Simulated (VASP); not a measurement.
# TePtSe (P3m1) in VASP: further runs

The runs below take TePtSe through single point, with PBEsol.

All numbers are computed with VASP 6.6.1; they aren't measurements. Logs are shortened: lines on timing, memory, paths and dates and some standing lists are left out, and cuts for length are marked.

## 1. The cell of the first run

It takes space group P3m1 (No. 156, trigonal). Conventional cell: a = 4.147 Å, b = 4.147 Å, c = 5.244 Å, α = 90.00°, β = 90.00°, γ = 120.00°. Te (site symmetry 3m) has 3 Pt at 2.70 Å and 6 Se at 3.40 to 3.71 Å within 3.8 Å. Within 3.5 Å of Pt (site symmetry 3m) lie 3 Se at 2.66 Å and 3 Te at 2.70 Å. Within 3.5 Å of Se (site symmetry 3m) lie 3 Pt at 2.66 Å and 3 Te at 3.40 Å.

## 2. Single point, PBEsol (equal strain along all axes, cell held: +6.0 %, then relaxed in part)

INCAR reads:

```
PREC = Accurate ; ENCUT = 500
EDIFF = 1E-6 ; ISMEAR = 0
SIGMA = 0.1 ; LREAL = F
LASPH = T ; NELM = 120
ALGO = Normal ; ISIF = 2
LWAVE = F ; LCHARG = F
GGA = PS ; NBANDS = 18
GGA_COMPAT = F
```

KPOINTS reads:

```
Automatic mesh
0
Gamma
  12 12 8
```

POSCAR reads:

```
TePtSe
1.0
    4.1471737268      0.0000000000      0.0000000000
   -2.0735868634      3.5915578013      0.0000000000
    0.0000000000      0.0000000000      5.2440619833
Te Pt Se
1 1 1
Direct
    0.0000000000      0.0000000000      0.2331502260
    0.3333333333      0.6666666667      0.9934540158
    0.6666666667      0.3333333333      0.7733947582
```

Potentials or basis: VASP PAW PBE potentials, release 64 (Te, Pt, Se).

On the command line:

```console
cat potpaw_PBE.64/Te/POTCAR potpaw_PBE.64/Pt/POTCAR potpaw_PBE.64/Se/POTCAR > POTCAR
mpirun -np 1 vasp_std > vasp.out
```

OUTCAR:

```text
PREC = Accurate
   ENCUT = 500
   EDIFF = 1E-6
   ISMEAR = 0
   LREAL = F
   LASPH = T
   NELM = 120
   ISIF = 2
   GGA = PS

 ion  position               nearest neighbor table
   1  0.000  0.000  0.233-   2 2.70   2 2.70   2 2.70
   2  0.333  0.667  0.993-   3 2.66   3 2.66   3 2.66   1 2.70   1 2.70   1 2.70
   3  0.667  0.333  0.773-   2 2.66   2 2.66   2 2.66

  LATTYP: Found a hexagonal cell.
 ALAT       =     4.1471737268
 C/A-ratio  =     1.2644905492

  Lattice vectors:

 A1 = (   4.1471737268,   0.0000000000,   0.0000000000)
 A2 = (  -2.0735868634,   3.5915578013,   0.0000000000)
 A3 = (   0.0000000000,   0.0000000000,   5.2440619833)

Analysis of symmetry for initial positions (statically):
=====================================================================
 Subroutine PRICEL returns:
 Original cell was already a primitive cell.

 Routine SETGRP: Setting up the symmetry group for a
 hexagonal supercell.

 Subroutine GETGRP returns: Found  6 space group operations
 (whereof  6 operations were pure point group operations)
 out of a pool of 24 trial point group operations.

The static configuration has the point symmetry C_3v.

Analysis of symmetry for dynamics (positions and initial velocities):
=====================================================================
 Subroutine PRICEL returns:
 Original cell was already a primitive cell.

 Routine SETGRP: Setting up the symmetry group for a
 hexagonal supercell.

 Subroutine GETGRP returns: Found  6 space group operations
 (whereof  6 operations were pure point group operations)
 out of a pool of 24 trial point group operations.

The dynamic configuration has the point symmetry C_3v.

 Subroutine INISYM returns: Found  6 space group operations
 (whereof  6 operations are pure point group operations),
 and found     1 'primitive' translations

----------------------------------------------------------------------------------------

                                     Primitive cell

  volume of cell :      78.1093

  direct lattice vectors                    reciprocal lattice vectors
     4.147173727  0.000000000  0.000000000     0.241128071  0.139215357  0.000000000
    -2.073586863  3.591557801  0.000000000     0.000000000  0.278430713  0.000000000
     0.000000000  0.000000000  5.244061983     0.000000000  0.000000000  0.190691873

  length of vectors
     4.147173727  4.147173727  5.244061983     0.278430713  0.278430713  0.190691873

  position of ions in fractional coordinates (direct lattice)
     0.000000000  0.000000000  0.233150226
     0.333333333  0.666666667  0.993454016
     0.666666667  0.333333333  0.773394758

  ion indices of the primitive-cell ions
   primitive index   ion index
                 1           1
                 2           2
                 3           3

----------------------------------------------------------------------------------------

 KPOINTS: Automatic mesh

Automatic generation of k-mesh.
 Grid dimensions read from file:
 generate k-points for:   12   12    8

 Generating k-lattice:

  Cartesian coordinates                     Fractional coordinates (reciprocal lattice)
     0.020094006  0.011601280  0.000000000     0.083333333  0.000000000  0.000000000
     0.000000000  0.023202559  0.000000000     0.000000000  0.083333333  0.000000000
     0.000000000  0.000000000  0.023836484     0.000000000  0.000000000  0.125000000

  Length of vectors
     0.023202559  0.023202559  0.023836484

  Shift w.r.t. Gamma in fractional coordinates (k-lattice)
     0.000000000  0.000000000  0.000000000

 Subroutine IBZKPT returns following result:
 ===========================================

 Found    131 irreducible k-points:

 Following reciprocal coordinates:
            Coordinates               Weight
  0.000000  0.000000  0.000000      1.000000
  0.083333  0.000000  0.000000      6.000000
  0.166667  0.000000  0.000000      6.000000
  0.250000  0.000000  0.000000      6.000000
  0.333333  0.000000  0.000000      6.000000
  0.416667 -0.000000  0.000000      6.000000
[... 16 lines left out ...]
  0.166667  0.000000  0.125000      6.000000
  0.000000  0.166667  0.125000      6.000000
 [... further k-points ...]
   k-points           NKPTS =    131   k-points in BZ     NKDIM =    131   number of bands    NBANDS=     18
   number of dos      NEDOS =    301   number of ions     NIONS =      3
   total plane-waves  NPLWV =  36000
   dimension x,y,z NGX =    30 NGY =   30 NGZ =   40
   dimension x,y,z NGXF=    60 NGYF=   60 NGZF=   80
   ions per type =               1   1   1
   NGX,Y,Z   is equivalent  to a cutoff of  12.03, 12.03, 12.68 a.u.
   NGXF,Y,Z  is equivalent  to a cutoff of  24.05, 24.05, 25.36 a.u.
 SYSTEM =  unknown system
   PREC   = accura    normal or accurate (medium, high low for compatibility)
   ISTART =      0    job   : 0-new  1-cont  2-samecut
   ICHARG =      2    charge: 1-file 2-atom 10-const
   ISPIN  =      1    spin polarized calculation?
   LNONCOLLINEAR =      F non collinear calculations
   LSORBIT =      F    spin-orbit coupling
   LASPH  =      T    aspherical Exc in radial PAW
   ENCUT  =  500.0 eV  36.75 Ry    6.06 a.u.   7.56  7.56  9.56*2*pi/ulx,y,z
   NELM   =    120;   NELMIN=  2; NELMDL= -5     # of ELM steps
   EDIFF  = 0.1E-05   stopping-criterion for ELM
   LREAL  =      F    real-space projection
   EDIFFG = 0.1E-04   stopping-criterion for IOM
   NSW    =      0    number of steps for IOM
   IBRION =     -1    ionic relax: 0-MD 1-quasi-New 2-CG
   NFREE  =      0    steps in history (QN), initial steepest desc. (CG)
   ISIF   =      2    stress and relaxation
   ISYM   =      2    0-nonsym 1-usesym 2-fastsym
   POTIM  = 0.5000    time-step for ionic-motion
   TEBEG  =    0.0;   TEEND  =   0.0 temperature during run
   PSTRESS=    0.0 pullay stress
   NELECT =      22.0000    total number of electrons
   NUPDOWN=      -1.0000    fix difference up-down
   EMIN   =  10.00;   EMAX   =-10.00  energy-range for DOS
   EFERMI =   0.00;   METHOD = LEGACY
   ISMEAR =     0;   SIGMA  =   0.10  broadening in eV -4-tet -1-fermi 0-gaus
   EFERMI_NEDOS =   21; number of points for ismear=-14 and -15
   IALGO  =     38    algorithm
   IMIX   =      4    mixing-type and parameters
     AMIX     =   0.40;   BMIX     =  1.00
     AMIX_MAG =   1.60;   BMIX_MAG =  1.00
  volume/ion in A,a.u.               =      26.04       175.70
  Fermi-wavevector in a.u.,A,eV,Ry     =   1.073120  2.027902 15.668272  1.151585
  Thomas-Fermi vector in A             =   2.208910
   LORBIT       =      0    0 simple, 1 ext, 2 COOP (PROOUT), +10 PAW based schemes
   GGA     = PS    functional components
   LHFCALC =     F    Hartree Fock is set to
   AEXX    =    0.0000 exact exchange contribution
   IVDW    =     0    specifies the selected vdW correction
   LEPSILON=     F    determine dielectric tensor
   LRPA    =     F    only Hartree local field effects (RPA)
 non-spin polarized calculation
 Gauss-broadening in eV      SIGMA  =   0.10
  energy-cutoff  :      500.00
  volume of cell :       78.11
 maximum number of plane-waves:      2000
   NGX = 15   NGY = 15   NGZ = 19

 number of electron      22.0000000 magnetization

 Free energy of the ion-electron system (eV)
  ---------------------------------------------------
  ext. energy  EPLUGINS =         0.00000000
  ---------------------------------------------------
  free energy    TOTEN  =       -15.16626154 eV

  energy without entropy =      -15.16066744  energy(sigma->0) =      -15.16346449

 E-fermi :   5.6410     XC(G=0):  -9.9538

 val. band max:        5.6173657748   @ k =   0.3333   0.2500   0.0000
 cond. band min:       5.6520039444   @ k =   0.1667   0.1667   0.5000
 fundamental gap:      0.0346381697
 Fermi energy:         5.6409514476

 k-point     1 :       0.0000    0.0000    0.0000
  band No.  band energies     occupation
      1      -8.5399      2.00000
      2      -5.6622      2.00000
      3      -0.0656      2.00000
      4       0.0094      2.00000
      5       0.0094      2.00000
      6       2.2728      2.00000
[... 10 lines left out ...]
     17      11.7350      0.00000
     18      14.3772      0.00000

 k-point     2 :       0.0833    0.0000    0.0000
  band No.  band energies     occupation
      1      -8.4856      2.00000
      2      -5.6913      2.00000
      3      -0.0034      2.00000
      4       0.0529      2.00000
      5       0.0740      2.00000
      6       2.1999      2.00000
[... 10 lines left out ...]
     17      11.9354      0.00000
     18      14.6459      0.00000

 k-point     3 :       0.1667    0.0000    0.0000
  band No.  band energies     occupation
      1      -8.3307      2.00000
      2      -5.7687      2.00000
      3       0.1470      2.00000
      4       0.1782      2.00000
      5       0.2794      2.00000
      6       1.9100      2.00000
[... 10 lines left out ...]
     17      12.4322      0.00000
     18      13.7339      0.00000

 k-point     4 :       0.2500    0.0000    0.0000
  band No.  band energies     occupation
      1      -8.1012      2.00000
      2      -5.8698      2.00000
      3       0.2650      2.00000
      4       0.3680      2.00000
      5       0.6269      2.00000
      6       1.3679      2.00000
[... 375 lines left out ...]
      4       0.0701      2.00000
      5       0.2411      2.00000
      6       2.2031      2.00000
[... 10 lines left out ...]
     17      11.6389      0.00000
     18      14.0128      0.00000

 k-point    23 :       0.1667    0.0000    0.1250
  band No.  band energies     occupation
      1      -8.2982      2.00000
      2      -5.8376      2.00000
      3      -0.0272      2.00000
      4       0.1629      2.00000
      5       0.5635      2.00000
      6       1.8527      2.00000
[... 10 lines left out ...]
     17      12.7631      0.00000
     18      13.2703      0.00000

 k-point    24 :       0.0000    0.1667    0.1250
  band No.  band energies     occupation
      1      -8.2956      2.00000
      2      -5.8488      2.00000
      3       0.0719      2.00000
      4       0.2055      2.00000
      5       0.4680      2.00000
      6       1.9449      2.00000
[... 10 lines left out ...]
     17      12.0148      0.00000
     18      13.2919      0.00000

 [... further k-points ...]

------------------------ aborting loop because EDIFF is reached ----------------------------------------

  FORCE on cell =-STRESS in cart. coord.  units (eV):
  Direction    XX          YY          ZZ          XY          YZ          ZX
  --------------------------------------------------------------------------------------
  -------------------------------------------------------------------------------------
  Total       -5.1586403     -5.1586403     -1.7047638      0.0000000     -0.0000000      0.0000000
  in kB     -105.8139499   -105.8139499    -34.9680875      0.0000000     -0.0000000      0.0000000
  external PRESSURE =     -82.1986624 kB  Pullay stress =       0.0000000 kB

 VOLUME and BASIS-vectors are now :
 -----------------------------------------------------------------------------
  energy-cutoff  :      500.00
  volume of cell :       78.11
      direct lattice vectors                 reciprocal lattice vectors
     4.147173727  0.000000000  0.000000000     0.241128071  0.139215357  0.000000000
    -2.073586863  3.591557801  0.000000000     0.000000000  0.278430713  0.000000000
     0.000000000  0.000000000  5.244061983     0.000000000  0.000000000  0.190691873

 POSITION                                       TOTAL-FORCE (eV/Angst)
 -----------------------------------------------------------------------------------
      0.00000      0.00000      1.22265        -0.000000      0.000000      0.001272
     -0.00000      2.39437      5.20973        -0.000000     -0.000000      0.001489
      2.07359      1.19719      4.05573         0.000000     -0.000000     -0.002760
 -----------------------------------------------------------------------------------
    total drift:                                0.000000     -0.000000     -0.000507

  FREE ENERGIE OF THE ION-ELECTRON SYSTEM (eV)
  ---------------------------------------------------
  free  energy   TOTEN  =       -15.1662615354 eV

  energy  without entropy=      -15.1606674425  energy(sigma->0) =      -15.16346449
```

It took 3.8 min on 1 thread of Intel Xeon 8259CL, shared host; peak memory 0.34 GiB.

Results:

- Free energy: -15.1663 eV
- Pressure: -8.2 GPa
- Band gap on the k mesh: zero (bands 11 and 12 overlap by 0.62 eV)

Forces in eV/Å, atoms in the order of the input:
```
Te   0.000  0.000  0.001
Pt   0.000  0.000  0.001
Se   0.000  0.000 -0.003
```

Caveat: the cell differs from its parent crystal (equal strain along all axes, cell held: +6.0 %, then relaxed in part); the stress differs along the axes, from -11 to -3 GPa; the PAW data sets were made with another functional, which shifts forces and pressure a little; spin-orbit coupling is left out, which moves the levels of the heavy elements.

## 3. Single point, PBEsol (equal strain along all axes, cell held: -6.0 %, then relaxed in part)

INCAR reads:

```
SYSTEM = TePtSe
  PREC = Accurate
  ENCUT = 500
  EDIFF = 1E-6
  ISMEAR = 0
  SIGMA = 0.1
  LREAL = .FALSE.
  LASPH = .TRUE.
  NELM = 120
  ALGO = Normal
  ISIF = 2
  LWAVE = .FALSE.
  LCHARG = .FALSE.
  GGA = PS
  NBANDS = 18
  GGA_COMPAT = .FALSE.
```

KPOINTS reads:

```
regular mesh
0
G
  12 12 8
  0 0 0
```

POSCAR reads:

```
TePtSe
1.0
    3.6776823615      0.0000000000      0.0000000000
   -1.8388411807      3.1849663521      0.0000000000
    0.0000000000      0.0000000000      4.6503945890
Te Pt Se
1 1 1
Direct
    0.0000000000      0.0000000000      0.2975599149
    0.3333333333      0.6666666667      0.9880090122
    0.6666666667      0.3333333333      0.7144300729
```

Potentials or basis: VASP PAW PBE potentials, release 64 (Te, Pt, Se).

On the command line:

```console
cat potpaw_PBE.64/Te/POTCAR potpaw_PBE.64/Pt/POTCAR potpaw_PBE.64/Se/POTCAR > POTCAR
mpirun -np 1 vasp_std > vasp.out
```

Run time: 2.2 min. Hardware: 1 thread of Intel Xeon 8259CL, shared host; peak memory 0.28 GiB.

The run converged. Its results:

```
Free energy            : -14.8551 eV
Pressure               : 25.0 GPa
Largest force          : 0.025 eV/Å
Band gap on the k mesh : zero (bands 11 and 12 overlap by 1.04 eV)
```

Forces on the atoms (eV/Å):
```
Te   0.000  0.000 -0.001
Pt   0.000  0.000  0.025
Se   0.000  0.000 -0.025
```

Stress tensor (GPa, compression positive):
```
27.23  0.00  0.00
 0.00 27.23  0.00
 0.00  0.00 20.56
```

Levels at points of the mesh, in eV from the Fermi level:
```tsv
k point	band 9	band 10	band 11	band 12	band 13	band 14
(0.00, 0.00, 0.00)	-0.84	-0.84	0.57	0.57	1.08	2.78
(0.50, 0.00, 0.00)	-3.81	-3.47	-3.30	0.12	3.37	4.80
(0.00, 0.00, 0.50)	-2.21	-2.21	-1.42	2.91	2.91	4.73
(0.50, 0.00, 0.50)	-3.56	-2.34	-1.13	-0.23	2.04	4.33
```

Caveat: the cell differs from its parent crystal (equal strain along all axes, cell held: -6.0 %, then relaxed in part); the stress differs along the axes, from 21 to 27 GPa; the PAW data sets were made with another functional, which shifts forces and pressure a little; spin-orbit coupling is left out, which moves the levels of the heavy elements.

The gap in the log of VASP goes by the Fermi energy; the results here count the filled bands.